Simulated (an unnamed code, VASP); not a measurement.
**TiSe2: VASP beside the unnamed code**

One calculation is typed for both programs; each brings its own data sets and cutoff. How far apart do they land?

Method: plane waves, with VASP 6.6.1 beside it; band structure at PBE, in the unnamed code.

### Step 1. The starting structure

The structure is trigonal, space group P-3m1 (No. 164). The conventional cell has a = 3.536 Å, b = 3.536 Å, c = 6.004 Å, α = 90.00°, β = 90.00°, γ = 120.00°. Nearest to Se lie 3 Ti at 2.56 Å. Nearest to Ti lie 6 Se at 2.56 Å. Farther neighbours and most contacts between anions are not listed.

Coordinates:

```cif
data_structure
_symmetry_space_group_name_H-M 'P-3m1'
_symmetry_Int_Tables_number 164
_cell_length_a 3.5360
_cell_length_b 3.5360
_cell_length_c 6.0040
_cell_angle_alpha 90.000
_cell_angle_beta 90.000
_cell_angle_gamma 120.000
_cell_volume 65.01
loop_
_atom_site_label
_atom_site_type_symbol
_atom_site_symmetry_multiplicity
_atom_site_Wyckoff_symbol
_atom_site_fract_x
_atom_site_fract_y
_atom_site_fract_z
_atom_site_occupancy
Se1 Se 2 d 0.66667 0.33333 0.74317 1
Ti1 Ti 1 a 0.00000 0.00000 0.00000 1
```

### Step 2. VASP: band structure, PBE

Levels along a path test the potential and the projectors away from the mesh points.

Lines of VASP's logs that name or quote its potential files are left out.

Input file INCAR:

```
SYSTEM = TiSe2
PREC = Accurate
ENCUT = 410
EDIFF = 1E-08
NELM = 100
ISMEAR = 0
SIGMA = 0.01
LREAL = .FALSE.
ALGO = Normal
GGA = PE
NBANDS = 18
LORBIT = 11
LWAVE = .TRUE.
LCHARG = .FALSE.
KPAR = 4
```

Input file POSCAR:

```
TiSe2
1.0
    3.5360000000      0.0000000000      0.0000000000
   -1.7680000000      3.0622658278      0.0000000000
    0.0000000000      0.0000000000      6.0040000000
Se Ti
2 1
Direct
    0.6666666667      0.3333333333      0.7431652818
    0.3333333333      0.6666666667      0.2568347182
    0.0000000000      0.0000000000      0.0000000000
```

Input file KPOINTS:

```
Automatic mesh
0
Gamma
6 6 4
0 0 0
```

Input file KPOINTS_OPT:

```
Line mode
12
Line-mode
Reciprocal
  0.00000000   0.00000000   0.00000000 GAMMA
  0.50000000   0.00000000   0.00000000 M

  0.50000000   0.00000000   0.00000000 M
  0.33333333   0.33333333   0.00000000 K

  0.33333333   0.33333333   0.00000000 K
  0.00000000   0.00000000   0.00000000 GAMMA

  0.00000000   0.00000000   0.00000000 GAMMA
  0.00000000   0.00000000   0.50000000 A

  0.00000000   0.00000000   0.50000000 A
  0.50000000   0.00000000   0.50000000 L

  0.50000000   0.00000000   0.50000000 L
  0.33333333   0.33333333   0.50000000 H

  0.33333333   0.33333333   0.50000000 H
  0.00000000   0.00000000   0.50000000 A

  0.50000000   0.00000000   0.50000000 L
  0.50000000   0.00000000   0.00000000 M

  0.33333333   0.33333333   0.00000000 K
  0.33333333   0.33333333   0.50000000 H
```

PAW data sets: Se_GW and Ti_sv_GW (PBE family, release 64).

The run is started by

```console
mpirun -np 4 vasp_std
```

Numbers of over 12 decimals in the logs are rounded to 6 here.

Log:

```text
[banner, memory and clock lines left out]
running    4 mpi-ranks, on    1 nodes
 distrk:  each k-point on    1 cores,    4 groups
 distr:  one band on    1 cores,    1 groups

 POSCAR found type information on POSCAR SeTi
 POSCAR found :  2 types and       3 ions
 LDA part: xc-table for (Slater+PW92), standard interpolation
 POSCAR, INCAR and KPOINTS ok, starting setup
 FFT: planning ... GRIDC
 FFT: planning ... GRID_SOFT
 FFT: planning ... GRID
 WAVECAR not read
 entering main loop
       N       E                     dE             d eps       ncg     rms          rms(c)
DAV:   1     0.181673075140E+03    0.18167E+03   -0.10227E+04   946   0.106E+03
DAV:   2    -0.962333451535E+01   -0.19130E+03   -0.18546E+03  1376   0.450E+02
DAV:   3    -0.255879281339E+02   -0.15965E+02   -0.15327E+02  1432   0.124E+02
DAV:   4    -0.258913592557E+02   -0.30343E+00   -0.30218E+00  1280   0.146E+01
DAV:   5    -0.259039757756E+02   -0.12617E-01   -0.12599E-01  1464   0.340E+00    0.115E+01
DAV:   6    -0.220591199618E+02    0.38449E+01   -0.44352E+01  1372   0.626E+01    0.113E+01
DAV:   7    -0.208628596943E+02    0.11963E+01   -0.27374E+01  1606   0.634E+01    0.450E+00
DAV:   8    -0.206195526638E+02    0.24331E+00   -0.62385E+00  1432   0.252E+01    0.385E+00
DAV:   9    -0.203989084013E+02    0.22064E+00   -0.21592E+00  1518   0.175E+01    0.856E-01
DAV:  10    -0.203890866806E+02    0.98217E-02   -0.71339E-02  1350   0.201E+00    0.444E-01
DAV:  11    -0.203866436061E+02    0.24431E-02   -0.51105E-02  1520   0.248E+00    0.233E-01
DAV:  12    -0.203854768327E+02    0.11668E-02   -0.93857E-03  1504   0.103E+00    0.339E-02
DAV:  13    -0.203854754840E+02    0.13486E-05   -0.40546E-04  1446   0.195E-01    0.188E-02
DAV:  14    -0.203854678200E+02    0.76640E-05   -0.75237E-05  1456   0.901E-02    0.498E-03
DAV:  15    -0.203854690392E+02   -0.12192E-05   -0.11404E-05  1448   0.451E-02    0.510E-03
DAV:  16    -0.203854683753E+02    0.66388E-06   -0.12401E-06  1472   0.141E-02    0.215E-03
DAV:  17    -0.203854683437E+02    0.31650E-07   -0.75367E-07  1584   0.992E-03    0.434E-04
DAV:  18    -0.203854683547E+02   -0.11009E-07   -0.31744E-08   832   0.209E-03    0.597E-05
DAV:  19    -0.203854683524E+02    0.23056E-08   -0.40425E-09   650   0.121E-03
   1 F= -.20385468E+02 E0= -.20385254E+02  d E =-.428093E-03
 Start KPOINTS_OPT (optional k-point list driver)
k-point batch [1-24\108]
       N       E                     dE             ncg
DAV:   1    -0.189021299212E+04   -0.15564E+05      992
DAV:   2    -0.648950737021E+04   -0.45993E+04     1382
DAV:   3    -0.686695214718E+04   -0.37744E+03     1418
DAV:   4    -0.687770510122E+04   -0.10753E+02     1248
DAV:   5    -0.687817535318E+04   -0.47025E+00     1472
DAV:   6    -0.687818090492E+04   -0.55517E-02     1304
DAV:   7    -0.687818112153E+04   -0.21661E-03     1376
DAV:   8    -0.687818112409E+04   -0.25630E-05     1192
DAV:   9    -0.687818112416E+04   -0.71333E-07     1176
DAV:  10    -0.687818112416E+04   -0.45475E-09      968
[...]
k-point batch [97-108\108]
       N       E                     dE             ncg
DAV:   1     0.794777169834E+04   -0.11092E+05      488
DAV:   2     0.567273397929E+04   -0.22750E+04      682
DAV:   3     0.549081968876E+04   -0.18191E+03      694
DAV:   4     0.548725222984E+04   -0.35675E+01      656
DAV:   5     0.548713701187E+04   -0.11522E+00      662
DAV:   6     0.548713571144E+04   -0.13004E-02      600
DAV:   7     0.548713565713E+04   -0.54306E-04      664
DAV:   8     0.548713565670E+04   -0.43686E-06      584
DAV:   9     0.548713565669E+04   -0.96998E-08      528
 writing wavefunctions
```

Hardware: 4 MPI ranks of AMD EPYC 9R45 (Zen 5), shared host.

Parts of OUTCAR (step 2):

```text
ion  position               nearest neighbor table
   1  0.667  0.333  0.743-   3 2.56   3 2.56   3 2.56
   2  0.333  0.667  0.257-   3 2.56   3 2.56   3 2.56
   3  0.000  0.000  0.000-   1 2.56   2 2.56   1 2.56   2 2.56   1 2.56   2 2.56

  LATTYP: Found a hexagonal cell.
 ALAT       =     3.5360000000
 C/A-ratio  =     1.6979638009

 Subroutine GETGRP returns: Found 12 space group operations
 (whereof 12 operations were pure point group operations)

The static configuration has the point symmetry D_3d.

 Found     24 irreducible k-points:

   k-points           NKPTS =     24   k-points in BZ     NKDIM =     24   number of bands    NBANDS=     18

   dimension x,y,z NGX =    24 NGY =   24 NGZ =   40
   dimension x,y,z NGXF=    48 NGYF=   48 NGZF=   80

   ENCUT  =  410.0 eV  30.13 Ry    5.49 a.u.   5.84  5.84  9.91*2*pi/ulx,y,z

   NELECT =      24.0000    total number of electrons

 k-points in reciprocal lattice and weights: Automatic mesh
   0.00000000  0.00000000  0.00000000       0.007
   0.16666667 -0.00000000  0.00000000       0.042
   0.33333333 -0.00000000  0.00000000       0.042
   0.50000000 -0.00000000  0.00000000       0.021
   0.16666667  0.16666667  0.00000000       0.042
   0.33333333  0.16666667  0.00000000       0.083
   0.33333333  0.33333333  0.00000000       0.014
   0.00000000  0.00000000  0.25000000       0.014
   0.16666667 -0.00000000  0.25000000       0.042
[...]
0.33333333  0.16666667  0.50000000       0.083
   0.33333333  0.33333333  0.50000000       0.014

 average (electrostatic) potential at core
       1 -53.2605       2 -53.2605       3 -99.9051

 E-fermi :   4.7961

 k-point     1 :       0.0000    0.0000    0.0000
  band No.  band energies     occupation
    ...
      5      -9.1684      2.00000
      6      -7.7435      2.00000
      7      -0.5673      2.00000
      8       2.5049      2.00000
      9       2.5049      2.00000
     10       4.9775      0.00000
     11       5.2475      0.00000
     12       5.2475      0.00000
     13       5.2610      0.00000
     14       5.2610      0.00000
    ...

 k-point     2 :       0.1667   -0.0000    0.0000
  band No.  band energies     occupation
    ...
      8       1.9074      2.00000
      9       2.5731      2.00000
     10       3.1625      2.00000
     11       4.2092      2.00000
     12       4.6541      2.00000
     13       5.2165      0.00000
     14       5.9471      0.00000
     15       6.0340      0.00000
     16       7.7351      0.00000
     17       8.0157      0.00000
    ...

 k-point     3 :       0.3333   -0.0000    0.0000
  band No.  band energies     occupation
    ...
      8       0.8918      2.00000
      9       1.3491      2.00000
     10       2.5980      2.00000
     11       3.2879      2.00000
     12       3.5501      2.00000
     13       4.9735      0.00000
     14       6.1441      0.00000
     15       6.3754      0.00000
     16       8.0816      0.00000
     17       8.2499      0.00000
    ...

  Total       -0.0203335     -0.0203335      0.6091198      0.0000000     -0.0000000      0.0000000
  in kB       -0.5011031     -0.5011031     15.0112721      0.0000000     -0.0000000      0.0000000
  external PRESSURE =       4.6696887 kB  Pullay stress =       0.0000000 kB

  energy-cutoff  :      410.00
  volume of cell :       65.01
      direct lattice vectors                 reciprocal lattice vectors
     3.536000000  0.000000000  0.000000000     0.282805430  0.163277791  0.000000000
    -1.768000000  3.062265828  0.000000000     0.000000000  0.326555582  0.000000000
     0.000000000  0.000000000  6.004000000     0.000000000  0.000000000  0.166555630

 POSITION                                       TOTAL-FORCE (eV/Angst)
 -----------------------------------------------------------------------------------
      1.76800      1.02076      4.46196        -0.000000     -0.000000      0.000141
     -0.00000      2.04151      1.54204         0.000000      0.000000     -0.000141
      0.00000      0.00000      0.00000         0.000000      0.000000      0.000000
 -----------------------------------------------------------------------------------
    total drift:                                0.000000      0.000000     -0.000000

  FREE ENERGIE OF THE ION-ELECTRON SYSTEM (eV)
  ---------------------------------------------------
  free  energy   TOTEN  =       -20.3854683524 eV

  energy  without entropy=      -20.3850402593  energy(sigma->0) =      -20.38525431

 total charge
# of ion       s       p       d       f       tot
--------------------------------------------------
    1        1.464   2.317   0.035   0.000   3.816
    2        1.464   2.317   0.035   0.000   3.816
    3        2.193   6.028   1.582   0.008   9.810
--------------------------------------------------
tot          5.120  10.663   1.651   0.008  17.442

[... 3 further parts left out ...]
```

The run ends at a pressure of 0.47 GPa, with forces up to 1.4e-4 eV/Å.

### Step 3. The unnamed code: band structure, PBE

The unnamed code runs on its default PAW (the set named soft_2) files.

The same cell, functional, mesh and smearing now go to the unnamed code, which takes its cutoff from its data sets.

Input file input.yaml:

```yaml
crystal:
  lattice:
    - [3.536, 0.0, 0.0]
    - [-1.768, 3.0622658278, 0.0]
    - [0.0, 0.0, 6.004]
  atoms:
    - { symbol: Se, position: [0.6666666667, 0.3333333333, 0.7431652818] }
    - { symbol: Se, position: [0.3333333333, 0.6666666667, 0.2568347182] }
    - { symbol: Ti, position: [0.0, 0.0, 0.0] }
hamiltonian:
  xc: pbe
  pseudopotentials: { kind: paw }
kpoints:
  mp_grid: { grid: [6, 6, 4] }
  band_path:
    path:
      - [0.0, 0.0, 0.0]
      - [0.13636, 0.0, 0.0]
      - [0.31818, 0.0, 0.0]
      - [0.5, 0.0, 0.0]
      - [0.4697, 0.06061, 0.0]
      - [0.40909, 0.18182, 0.0]
      - [0.34848, 0.30303, 0.0]
      - [0.30303, 0.30303, 0.0]
      - [0.18182, 0.18182, 0.0]
      - [0.06061, 0.06061, 0.0]
      - [0.0, 0.0, 0.0]
      - [0.0, 0.0, 0.18182]
      - [0.0, 0.0, 0.36364]
      - [0.0, 0.0, 0.5]
      - [0.13636, 0.0, 0.5]
      - [0.31818, 0.0, 0.5]
      - [0.5, 0.0, 0.5]
      - [0.4697, 0.06061, 0.5]
      - [0.40909, 0.18182, 0.5]
      - [0.34848, 0.30303, 0.5]
      - [0.30303, 0.30303, 0.5]
      - [0.18182, 0.18182, 0.5]
      - [0.06061, 0.06061, 0.5]
      - [0.5, 0.0, 0.5]
      - [0.5, 0.0, 0.31818]
      - [0.5, 0.0, 0.13636]
      - [0.5, 0.0, 0.0]
      - [0.33333, 0.33333, 0.13636]
      - [0.33333, 0.33333, 0.31818]
      - [0.33333, 0.33333, 0.5]
    npoints: 1
scf:
  occupations: { method: gaussian, width: 0.01 }
  n_extra_bands: 7
output:
  forces: true
  stress: true
  eigenvalues: true
```

The run is started by

```console
dft run input.yaml --threads 2 --pin off --max-ram 4608MiB --backend cpu --events-out ev --progress --plain --runs-dir out
```

Log:

```text
scf.n_extra_bands = 7 over 22 filled bands (N_el = 44.0): the run solves 29 bands
Engine: dft, aarch64-unknown-linux-gnu
Pseudopotentials: kind: paw
Pseudopotential: Se, paw, valence charge 16, recommended cutoff 420 eV (normal), Se.paw
Pseudopotential: Ti, paw, valence charge 12, recommended cutoff 420 eV (normal), Ti.paw
Functional definition: PBE
  parameter kappa = 0.804
  parameter beta = 0.066725
  exchange = pbe_x(kappa = kappa, mu = beta*pi^2/3)
  correlation = pbe_c(beta = beta)
Crystal: 3 atoms, lattice volume = 65.012 Å³
Basis set: ecut = 420 eV, 1287 PW (Γ), exchange–correlation on 48×48×90 points (8 copies of the dense FFT grid, shifted against one another)
Bands: 29, of which v1, the nominal top of the filled ones, is band 22 counted from 1 (21 counted from 0)
Symmetry: 12 space group operations
Space group: P-3m1 (ITA 164), of the structure as read, at distance tolerance 4.0e-5 Å
k-points: 24 of 144
Non-local potential: Se, projectors of the file, l = 0: 2, l = 1: 2, l = 2: 3, l = 3: 1
Non-local potential: Ti, projectors of the file, l = 0: 3, l = 1: 2, l = 2: 3, l = 3: 1
PAW form: soft (Blöchl's): semilocal exchange-correlation on the pseudo side does not see the compensation charge
PAW one-centre angular grid: Se, 590 points (default); XC on 64 Gauss nodes
PAW one-centre angular grid: Ti, 590 points (default); XC on 64 Gauss nodes
Initial density: superposition of atomic densities (neutral atoms: chi_scale 0, normalization atom), corrected by the library's trained network
Initial wavefunctions: pseudopotential atomic-orbital guess
Functional: x = pbe(κ = 0.804, μ = 0.219515), c = pbe(β = 0.066725)
SCF iter   1: F=—  HF=-13441.156759 eV  |F-HF|=—  |Δ(HF+E_count)|=         —  Δρ=2.30e-3  dr2=7.25e-3  ethr=1.77e-3  ⟨swp⟩=6.1  Hψ=2651  notcnv=0
preconditioner: auto → LDOS  [insulator: Δε(μ)=0.010 eV  Ē_g=8.613 eV  σ=0.010 eV  W_gap=0.53  n_scr=22 (ndim 8)  ℏωp=18.4 eV  f_vac=0.030  D(μ)=7.23/eV (n_scr^D=98)  ε∞_Penn≈5.6  β→1.0]
SCF iter   2: F=—  HF=-13441.157043 eV  |F-HF|=—  |Δ(HF+E_count)|=   2.83e-4  Δρ=1.06e-3  dr2=8.46e-4  ethr=1.65e-5  ⟨swp⟩=2.0  Hψ=1116  notcnv=0  defer=49
SCF iter   3: F=—  HF=-13441.157044 eV  |F-HF|=—  |Δ(HF+E_count)|=   9.70e-7  Δρ=7.12e-4  dr2=7.39e-4  ethr=1.92e-6  ⟨swp⟩=2.0  Hψ=970  notcnv=0  defer=49
SCF iter   4: F=—  HF=-13441.156970 eV  |F-HF|=—  |Δ(HF+E_count)|=   7.32e-5  Δρ=2.54e-4  dr2=7.50e-5  ethr=1.68e-6  ⟨swp⟩=2.0  Hψ=1109  notcnv=0  defer=49
SCF iter   5: F=—  HF=-13441.156966 eV  |F-HF|=—  |Δ(HF+E_count)|=   4.78e-6  Δρ=1.33e-4  dr2=1.62e-5  ethr=1.71e-7  ⟨swp⟩=2.0  Hψ=1139  notcnv=0  defer=49
SCF iter   6: F=—  HF=-13441.156965 eV  |F-HF|=—  |Δ(HF+E_count)|=   8.59e-7  Δρ=2.16e-5  dr2=1.90e-7  ethr=3.68e-8  ⟨swp⟩=2.2  Hψ=896  notcnv=0  defer=49
SCF iter   7: F=-13441.156965 eV  HF=-13441.156965 eV  |F-HF|=2.97e-9  |Δ(HF+E_count)|=   3.66e-7  Δρ=6.22e-6  dr2=2.47e-8  ethr=2.27e-10  ⟨swp⟩=7.9  Hψ=3008  notcnv=0
SCF 1 converged in 7 iterations: F = -13441.156965 eV  dr2 = 2.47e-8
  greatest PAW one-centre occupation: 1.000 electrons in one spin orbital (limit 2), on the Se atom at site 1 (counted from 0), in its partial waves of l = 2
NSCF: frozen V_eff on 30 k-points
SCF converged after 7 iterations
Free energy (F): -13441.156965 eV
Harris-Foulkes:  -13441.156965 eV  (|F-HF|=2.97e-9)
Internal energy: -13441.156564 eV  (E = F + TS)
E sigma→0 (E₀):  -13441.156765 eV
Entropy (-TS):   -0.000401 eV (-0.134 meV/atom)
Fermi energy:    9.679972 eV
--- Per-component energies (eV) ---
  E_band       = -922.154457
  E_kinetic    = 509.216653
  E_local      = -5755.905700  (includes V_loc(G=0)·N_el)
  E_nonlocal   = -1184.969052
  E_hartree    = 2780.064479
  E_xc         = -306.896170
  E_vxc        = -319.648567  (∫ρ·V_xc dr)
  E_paw        = -4869.009104  (= ΣΔE_a)
  E_vpaw       = 269.023931  (= ΣTr[D̂ρ^β])
  E_aug_tail   = -0.001083  (compensation charges beyond the density's cutoff)
  E_ewald      = -4613.656587
  E_smearing   = -0.000401  (= −TS)
  E_closure    = 0.000000  (closes the sum)
  Σ components = -13441.156965   (vs F -13441.156965, Δ=0.00e0)
--- Forces (eV/Å), atoms counted from 1 ---
  atom   1  Se    -0.00000000     0.00000000     0.01052641
  atom   2  Se    -0.00000000    -0.00000000    -0.01052641
  atom   3  Ti    -0.00000000    -0.00000000     0.00000000
  max |Σ_I F_I| component: 4.63e-18 eV/Å
--- Stress (GPa, compression-positive) ---
        0.485539      -0.000000      -0.000000
       -0.000000       0.485539      -0.000000
       -0.000000      -0.000000       2.038520
  P = ⅓ Tr σ = 1.0032 GPa (10.032 kbar)
--- Band table (eV; the first three rows and the last of 24) ---
  k-point 0: bands = [... 18 lower, 7.3852, 9.8543, 10.1313, 10.1313, 10.1405, 10.1405, 10.2942, 12.9394, ... 3 higher]
  k-point 1: bands = [... 18 lower, 7.4136, 8.4870, 10.0205, 10.0205, 10.1268, 10.1268, 10.7536, 13.1068, ... 3 higher]
  k-point 2: bands = [... 18 lower, 7.4433, 7.4433, 9.9122, 9.9122, 10.1172, 10.1172, 10.8688, 13.2715, ... 3 higher]
  k-point 23: bands = [... 18 lower, 5.8768, 6.5178, 7.5900, 7.5900, 10.7887, 10.9158, 10.9158, 13.0587, ... 3 higher]
```

Run time: 3.7 s. Hardware: 2 threads of Arm Neoverse N1, shared host; peak memory 0.35 GiB.

### Step 4. Side by side

Known differences besides the PAW data sets themselves: the data sets hold 44 valence electrons in the unnamed code (default PAW (the set named soft_2) files) and 24 in VASP; the cutoff is 420 eV in the unnamed code and 410 eV in VASP; VASP leaves aspherical gradient terms in its spheres out (LASPH is not set), the unnamed code keeps them. Total energies have different zeros and are not compared.

At this near-relaxed geometry the largest component of a force difference is 10 meV/Å. Levels from 3 eV below to 2 eV above the Fermi level differ by 4 meV r.m.s. and 8 meV at most; each VASP level is matched to the nearest of the unnamed code, which flatters the figure a little.

### Step 5. What came out

```
r.m.s. difference of levels near the Fermi level (band structure, PBE) : 3.8 meV
```

In words: The r.m.s. difference of levels near the Fermi level is 3.8 meV (band structure, PBE), within the 80 meV picked in this series as the mark of a large difference. Differences of this kind measure data sets and numerical settings, not the functional's error against experiment.

[Lines on the potential files, build, host, timing and source positions are cut from VASP's logs without a mark.]

[Logs are printed without paths, hosts, clocks, repeated set-up lines and the standing remarks that a program may print on its own settings, such as how far it seeks lower states.]

[Hosts, paths, dates, database ids (printed as entryN), source tags and the programs' standing remarks are cut or masked in the printed files.]
